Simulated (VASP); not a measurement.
# Mg2Zn (P-6m2) in VASP: further runs, part 2 of 2

VASP 6.6.1.

### Step 4. Single point, PBEsol

This run uses another cell than the first one, of 19.33 Å³/atom.

Contents of INCAR:

```
SYSTEM = Mg2Zn
  PREC = Accurate
  ENCUT = 520
  EDIFF = 1E-6
  ISMEAR = -1
  SIGMA = 0.15
  LREAL = .FALSE.
  LASPH = .TRUE.
  NELM = 80
  ALGO = Normal
  ISIF = 2
  LWAVE = .FALSE.
  LCHARG = .FALSE.
  GGA = PS
  NBANDS = 25
```

Contents of KPOINTS:

```
regular mesh
0
G
  9 9 2
  0 0 0
```

Contents of POSCAR:

```
Mg2Zn
1.0
    3.0508148222      0.0000000000      0.0000000000
   -1.5254074111      2.6420835763      0.0000000000
    0.0000000000      0.0000000000     14.3853834621
Mg Zn
4 2
Direct
    0.0000000000      0.0000000000      0.5000000000
    0.6666666667      0.3333333333      0.3167920000
    0.6666666667      0.3333333333      0.0000000000
    0.6666666667      0.3333333333      0.6832080000
    0.0000000000      0.0000000000      0.1586160000
    0.0000000000      0.0000000000      0.8413840000
```

Launch:

```console
$ cat potpaw_PBE.64/Mg/POTCAR potpaw_PBE.64/Zn/POTCAR > POTCAR
$ mpirun -np 1 vasp_std > vasp.out
```

Run time: 36 s. Hardware: 1 thread of Intel Xeon 6975P-C (Granite Rapids), shared host; peak memory 0.27 GiB.

Results (log left out):

```yaml
Free_energy: -10.0060 eV
Pressure: 0.1 GPa
Largest_force: 0.128 eV/Å
Band_gap_on_the_k_mesh: zero (bands 16 and 17 overlap by 2.26 eV)
```

Forces in eV/Å, atoms in the order of the input:
```
Mg   0.000  0.000  0.000
Mg   0.000  0.000 -0.128
Mg   0.000  0.000  0.000
Mg   0.000  0.000  0.128
Zn   0.000  0.000 -0.006
Zn   0.000  0.000  0.006
```

Stress tensor (GPa, compression positive):
```
 0.90  0.00  0.00
 0.00  0.90  0.00
 0.00  0.00 -1.52
```

Levels at points of the mesh, in eV from the Fermi level:
```csv
k point,band 12,band 13,band 14,band 15,band 16,band 17,band 18,band 19,band 20,band 21
"(0.00, 0.00, 0.00)",-7.00,-6.79,-4.92,-4.89,-1.74,-0.91,3.51,3.66,9.02,10.30
"(0.00, 0.00, 0.50)",-7.00,-6.34,-5.95,-3.35,-3.29,0.74,1.29,6.02,6.89,11.24
```

Caveat: the PAW data sets were made with another functional, which shifts forces and pressure a little.

### Step 5. Single point, PBEsol

This run uses another cell than the first one, of 20.13 Å³/atom.

Contents of INCAR:

```
SYSTEM = Mg2Zn
ALGO = Normal ; EDIFF = 1E-7
ENCUT = 520 ; GGA = PS
ISIF = 2 ; ISMEAR = -1
LASPH = .True. ; LCHARG = .False.
LREAL = .False. ; LWAVE = .False.
NBANDS = 25 ; NELM = 100
PREC = Accurate ; SIGMA = 0.15
```

Contents of KPOINTS:

```
k-points
0
Gamma
  9 9 2
  0 0 0
```

Changes to POSCAR since step 4:

```diff
@@ -2,5 +2,5 @@
 1.0
-    3.0508148222      0.0000000000      0.0000000000
-   -1.5254074111      2.6420835763      0.0000000000
-    0.0000000000      0.0000000000     14.3853834621
+    3.0926120000      0.0000000000      0.0000000000
+   -1.5463060000      2.6782810000      0.0000000000
+    0.0000000000      0.0000000000     14.5824680000
 Mg Zn
```

Launch:

```console
$ cat potpaw_PBE.64/Mg/POTCAR potpaw_PBE.64/Zn/POTCAR > POTCAR
$ mpirun -np 1 vasp_std > vasp.out
```

Wall time 40 s (1 thread of Intel Xeon 6975P-C (Granite Rapids), shared host); peak memory 0.26 GiB.

Results (log left out):

```yaml
Free_energy: -9.9822 eV
Pressure: -1.6 GPa
Largest_force: 0.150 eV/Å
Band_gap_on_the_k_mesh: zero (bands 16 and 17 overlap by 2.28 eV)
```

Forces in eV/Å, atoms in the order of the input:
```
Mg   0.000  0.000  0.000
Mg   0.000  0.000 -0.150
Mg   0.000  0.000  0.000
Mg   0.000  0.000  0.150
Zn   0.000  0.000 -0.007
Zn   0.000  0.000  0.007
```

Stress tensor (GPa, compression positive):
```
-0.86  0.00  0.00
 0.00 -0.86  0.00
 0.00  0.00 -3.16
```

Levels at points of the mesh, in eV from the Fermi level:
| k point | band 13 | band 14 | band 15 | band 16 | band 17 | band 18 | band 19 | band 20 |
| --- | --- | --- | --- | --- | --- | --- | --- | --- |
| (0.00, 0.00, 0.00) | -6.62 | -4.81 | -4.76 | -1.66 | -0.94 | 3.41 | 3.55 | 8.83 |
| (0.00, 0.00, 0.50) | -6.19 | -5.80 | -3.26 | -3.21 | 0.72 | 1.23 | 5.88 | 6.70 |

Caveat: the PAW data sets were made with another functional, which shifts forces and pressure a little.

### Step 6. Single point, PBEsol

This run uses another cell than the first one, of 20.94 Å³/atom.

Contents of INCAR:

```
PREC = Accurate
ENCUT = 520
EDIFF = 1E-6
ISMEAR = -1
SIGMA = 0.15
LREAL = False
LASPH = True
NELM = 80
ALGO = Normal
ISIF = 2
LWAVE = False
LCHARG = False
GGA = PS
NBANDS = 25
```

Contents of KPOINTS:

```
regular mesh
0
Gamma
  9 9 2
```

Changes to POSCAR since step 5:

```diff
@@ -2,5 +2,5 @@
 1.0
-    3.0926120000      0.0000000000      0.0000000000
-   -1.5463060000      2.6782810000      0.0000000000
-    0.0000000000      0.0000000000     14.5824680000
+    3.1333089302      0.0000000000      0.0000000000
+   -1.5666544651      2.7135255812      0.0000000000
+    0.0000000000      0.0000000000     14.7743645851
 Mg Zn
```

Potentials or basis: VASP PAW PBE potentials, release 64 (Mg, Zn).

Launch:

```console
$ cat potpaw_PBE.64/Mg/POTCAR potpaw_PBE.64/Zn/POTCAR > POTCAR
$ mpirun -np 1 vasp_std > vasp.out
```

OUTCAR:

```text
PREC = Accurate
   ENCUT = 520
   EDIFF = 1E-6
   ISMEAR = -1
   LREAL = False
   LASPH = True
   NELM = 80
   ISIF = 2
   GGA = PS

 ion  position               nearest neighbor table
   1  0.000  0.000  0.500-   2 3.26   4 3.26   2 3.26   4 3.26   2 3.26   4 3.26
   2  0.667  0.333  0.317-   5 2.96   5 2.96   5 2.96   1 3.26   1 3.26   1 3.26
   3  0.667  0.333  0.000-   5 2.96   6 2.96   5 2.96   6 2.96   5 2.96   6 2.96
   4  0.667  0.333  0.683-   6 2.96   6 2.96   6 2.96   1 3.26   1 3.26   1 3.26
   5  0.000  0.000  0.159-   2 2.96   2 2.96   2 2.96   3 2.96   3 2.96   3 2.96
   6  0.000  0.000  0.841-   4 2.96   4 2.96   4 2.96   3 2.96   3 2.96   3 2.96

  LATTYP: Found a hexagonal cell.
 ALAT       =     3.1333089302
 C/A-ratio  =     4.7152594635

  Lattice vectors:

 A1 = (   3.1333089302,   0.0000000000,   0.0000000000)
 A2 = (  -1.5666544651,   2.7135255812,   0.0000000000)
 A3 = (   0.0000000000,   0.0000000000,  14.7743645851)

Analysis of symmetry for initial positions (statically):
=====================================================================
 Subroutine PRICEL returns:
 Original cell was already a primitive cell.

 Routine SETGRP: Setting up the symmetry group for a
 hexagonal supercell.

 Subroutine GETGRP returns: Found 12 space group operations
 (whereof 12 operations were pure point group operations)
 out of a pool of 24 trial point group operations.

The static configuration has the point symmetry D_3h.

Analysis of symmetry for dynamics (positions and initial velocities):
=====================================================================
 Subroutine PRICEL returns:
 Original cell was already a primitive cell.

 Routine SETGRP: Setting up the symmetry group for a
 hexagonal supercell.

 Subroutine GETGRP returns: Found 12 space group operations
 (whereof 12 operations were pure point group operations)
 out of a pool of 24 trial point group operations.

[... 127 lines left out ...]
     AMIX_MAG =   1.60;   BMIX_MAG =  1.00
  volume/ion in A,a.u.               =      20.94       141.28
  Fermi-wavevector in a.u.,A,eV,Ry     =   1.037790  1.961139 14.653586  1.077008
  Thomas-Fermi vector in A             =   2.172244
   LORBIT       =      0    0 simple, 1 ext, 2 COOP (PROOUT), +10 PAW based schemes
   GGA     = PS    functional components
   LHFCALC =     F    Hartree Fock is set to
   AEXX    =    0.0000 exact exchange contribution
   IVDW    =     0    specifies the selected vdW correction
   LEPSILON=     F    determine dielectric tensor
   LRPA    =     F    only Hartree local field effects (RPA)
 non-spin polarized calculation
  energy-cutoff  :      520.00
  volume of cell :      125.62
 maximum number of plane-waves:      3408
 NGX is ok and might be reduce to    24
   NGX = 11   NGY = 11   NGZ = 55

 number of electron      31.9999960 magnetization

 Free energy of the ion-electron system (eV)
  ---------------------------------------------------
  ext. energy  EPLUGINS =         0.00000000
  ---------------------------------------------------
  free energy    TOTEN  =        -9.91189708 eV

  energy without entropy =       -9.71416451  energy(sigma->0) =       -9.81303080

 E-fermi :   2.3866     XC(G=0):  -9.2486

 val. band max:        2.3444657892   @ k =   0.2222  -0.0000   0.0000
 cond. band min:       2.4204901501   @ k =   0.4444  -0.0000   0.5000
 fundamental gap:      0.0760243609
 Fermi energy:         2.3866040742

 k-point     1 :       0.0000    0.0000    0.0000
  band No.  band energies     occupation
      1      -5.4910      2.00000
      2      -5.0579      2.00000
      3      -4.8595      2.00000
      4      -4.6946      2.00000
      5      -4.6521      2.00000
      6      -4.6521      2.00000
[... 661 lines left out ...]
     24       5.4141      0.00000
     25       5.8924      0.00000

------------------------ aborting loop because EDIFF is reached ----------------------------------------

  FORCE on cell =-STRESS in cart. coord.  units (eV):
  Direction    XX          YY          ZZ          XY          YZ          ZX
  --------------------------------------------------------------------------------------
  -------------------------------------------------------------------------------------
  Total       -1.7641827     -1.7641833     -3.4727462      0.0000000     -0.0000000      0.0000000
  in kB      -22.5013304    -22.5013379    -44.2932632      0.0000000     -0.0000000      0.0000000
  external PRESSURE =     -29.7653105 kB  Pullay stress =       0.0000000 kB

 VOLUME and BASIS-vectors are now :
 -----------------------------------------------------------------------------
  energy-cutoff  :      520.00
  volume of cell :      125.62
      direct lattice vectors                 reciprocal lattice vectors
     3.133308930  0.000000000  0.000000000     0.319151422  0.184262129  0.000000000
    -1.566654465  2.713525581  0.000000000     0.000000000  0.368524257  0.000000000
     0.000000000  0.000000000 14.774364585     0.000000000  0.000000000  0.067684806

 POSITION                                       TOTAL-FORCE (eV/Angst)
 -----------------------------------------------------------------------------------
      0.00000      0.00000      7.38718         0.000000     -0.000000     -0.000000
      1.56665      0.90451      4.68040         0.000000     -0.000000     -0.166959
      1.56665      0.90451      0.00000         0.000000     -0.000000     -0.000000
      1.56665      0.90451     10.09396         0.000000     -0.000000      0.166959
      0.00000      0.00000      2.34345        -0.000000      0.000000     -0.006600
      0.00000      0.00000     12.43091        -0.000000      0.000000      0.006600
 -----------------------------------------------------------------------------------
    total drift:                                0.000000     -0.000004      0.000000

  FREE ENERGIE OF THE ION-ELECTRON SYSTEM (eV)
  ---------------------------------------------------
  free  energy   TOTEN  =        -9.9118970799 eV

  energy  without entropy=       -9.7141645144  energy(sigma->0) =       -9.81303080
```

stdout:

```text
POSCAR found type information on POSCAR MgZn
 POSCAR found :  2 types and       6 ions
 scaLAPACK will be used
 -----------------------------------------------------------------------------
|                                                                             |
|                                                                             |
|     You enforced a specific xc type in the INCAR file but a different       |
|     I HOPE YOU KNOW WHAT YOU ARE DOING!                                     |
|                                                                             |
 -----------------------------------------------------------------------------

 LDA part: xc-table for (Slater+PW92), standard interpolation
 POSCAR, INCAR and KPOINTS ok, starting setup
 FFT: planning ... GRIDC
 FFT: planning ... GRID_SOFT
 FFT: planning ... GRID
 WAVECAR not read
 entering main loop
```

Wall time 39 s (1 thread of Intel Xeon 6975P-C (Granite Rapids), shared host); peak memory 0.27 GiB.

Results:

- Free energy: -9.9119 eV
- Pressure: -3.0 GPa
- Largest force: 0.167 eV/Å
- Band gap on the k mesh: zero (bands 16 and 17 overlap by 2.30 eV)

Forces in eV/Å, atoms in the order of the input:
```
Mg   0.000  0.000  0.000
Mg   0.000  0.000 -0.167
Mg   0.000  0.000  0.000
Mg   0.000  0.000  0.167
Zn   0.000  0.000 -0.007
Zn   0.000  0.000  0.007
```

Levels at points of the mesh, in eV from the Fermi level:
| k point | band 13 | band 14 | band 15 | band 16 | band 17 | band 18 | band 19 | band 20 |
| --- | --- | --- | --- | --- | --- | --- | --- | --- |
| (0.00, 0.00, 0.00) | -6.46 | -4.69 | -4.65 | -1.59 | -0.97 | 3.32 | 3.46 | 8.64 |
| (0.00, 0.00, 0.50) | -6.05 | -5.66 | -3.19 | -3.13 | 0.69 | 1.17 | 5.75 | 6.52 |

Caveat: the PAW data sets were made with another functional, which shifts forces and pressure a little.

### Step 7. The runs side by side

| cell | gap on the mesh (eV) | pressure (GPa) | largest force (eV/Å) |
| --- | --- | --- | --- |
| a = 2.964, b = 2.964, c = 13.974 Å, angles 90.0, 90.0, 120.0°, 6 atoms | none | 4.9 | 0.06 |
| a = 3.008, b = 3.008, c = 14.183 Å, angles 90.0, 90.0, 120.0°, 6 atoms | none | 2.2 | 0.10 |
| a = 3.051, b = 3.051, c = 14.385 Å, angles 90.0, 90.0, 120.0°, 6 atoms | none | 0.1 | 0.13 |
| a = 3.093, b = 3.093, c = 14.582 Å, angles 90.0, 90.0, 120.0°, 6 atoms | none | -1.6 | 0.15 |
| a = 3.133, b = 3.133, c = 14.774 Å, angles 90.0, 90.0, 120.0°, 6 atoms | none | -3.0 | 0.17 |

Alike in all rows: task single point; level PBEsol; potentials or basis VASP PAW PBE potentials, release 64 (Mg, Zn); no spin polarisation; k mesh 9 × 9 × 2; cutoff (eV) 520; smearing fermi-dirac 0.15 eV.

Caveats: the PAW data sets were made with another functional, which shifts forces and pressure a little; the cell stands under pressure (at least some runs).

Absolute energies hang on the potentials; compare differences alone.
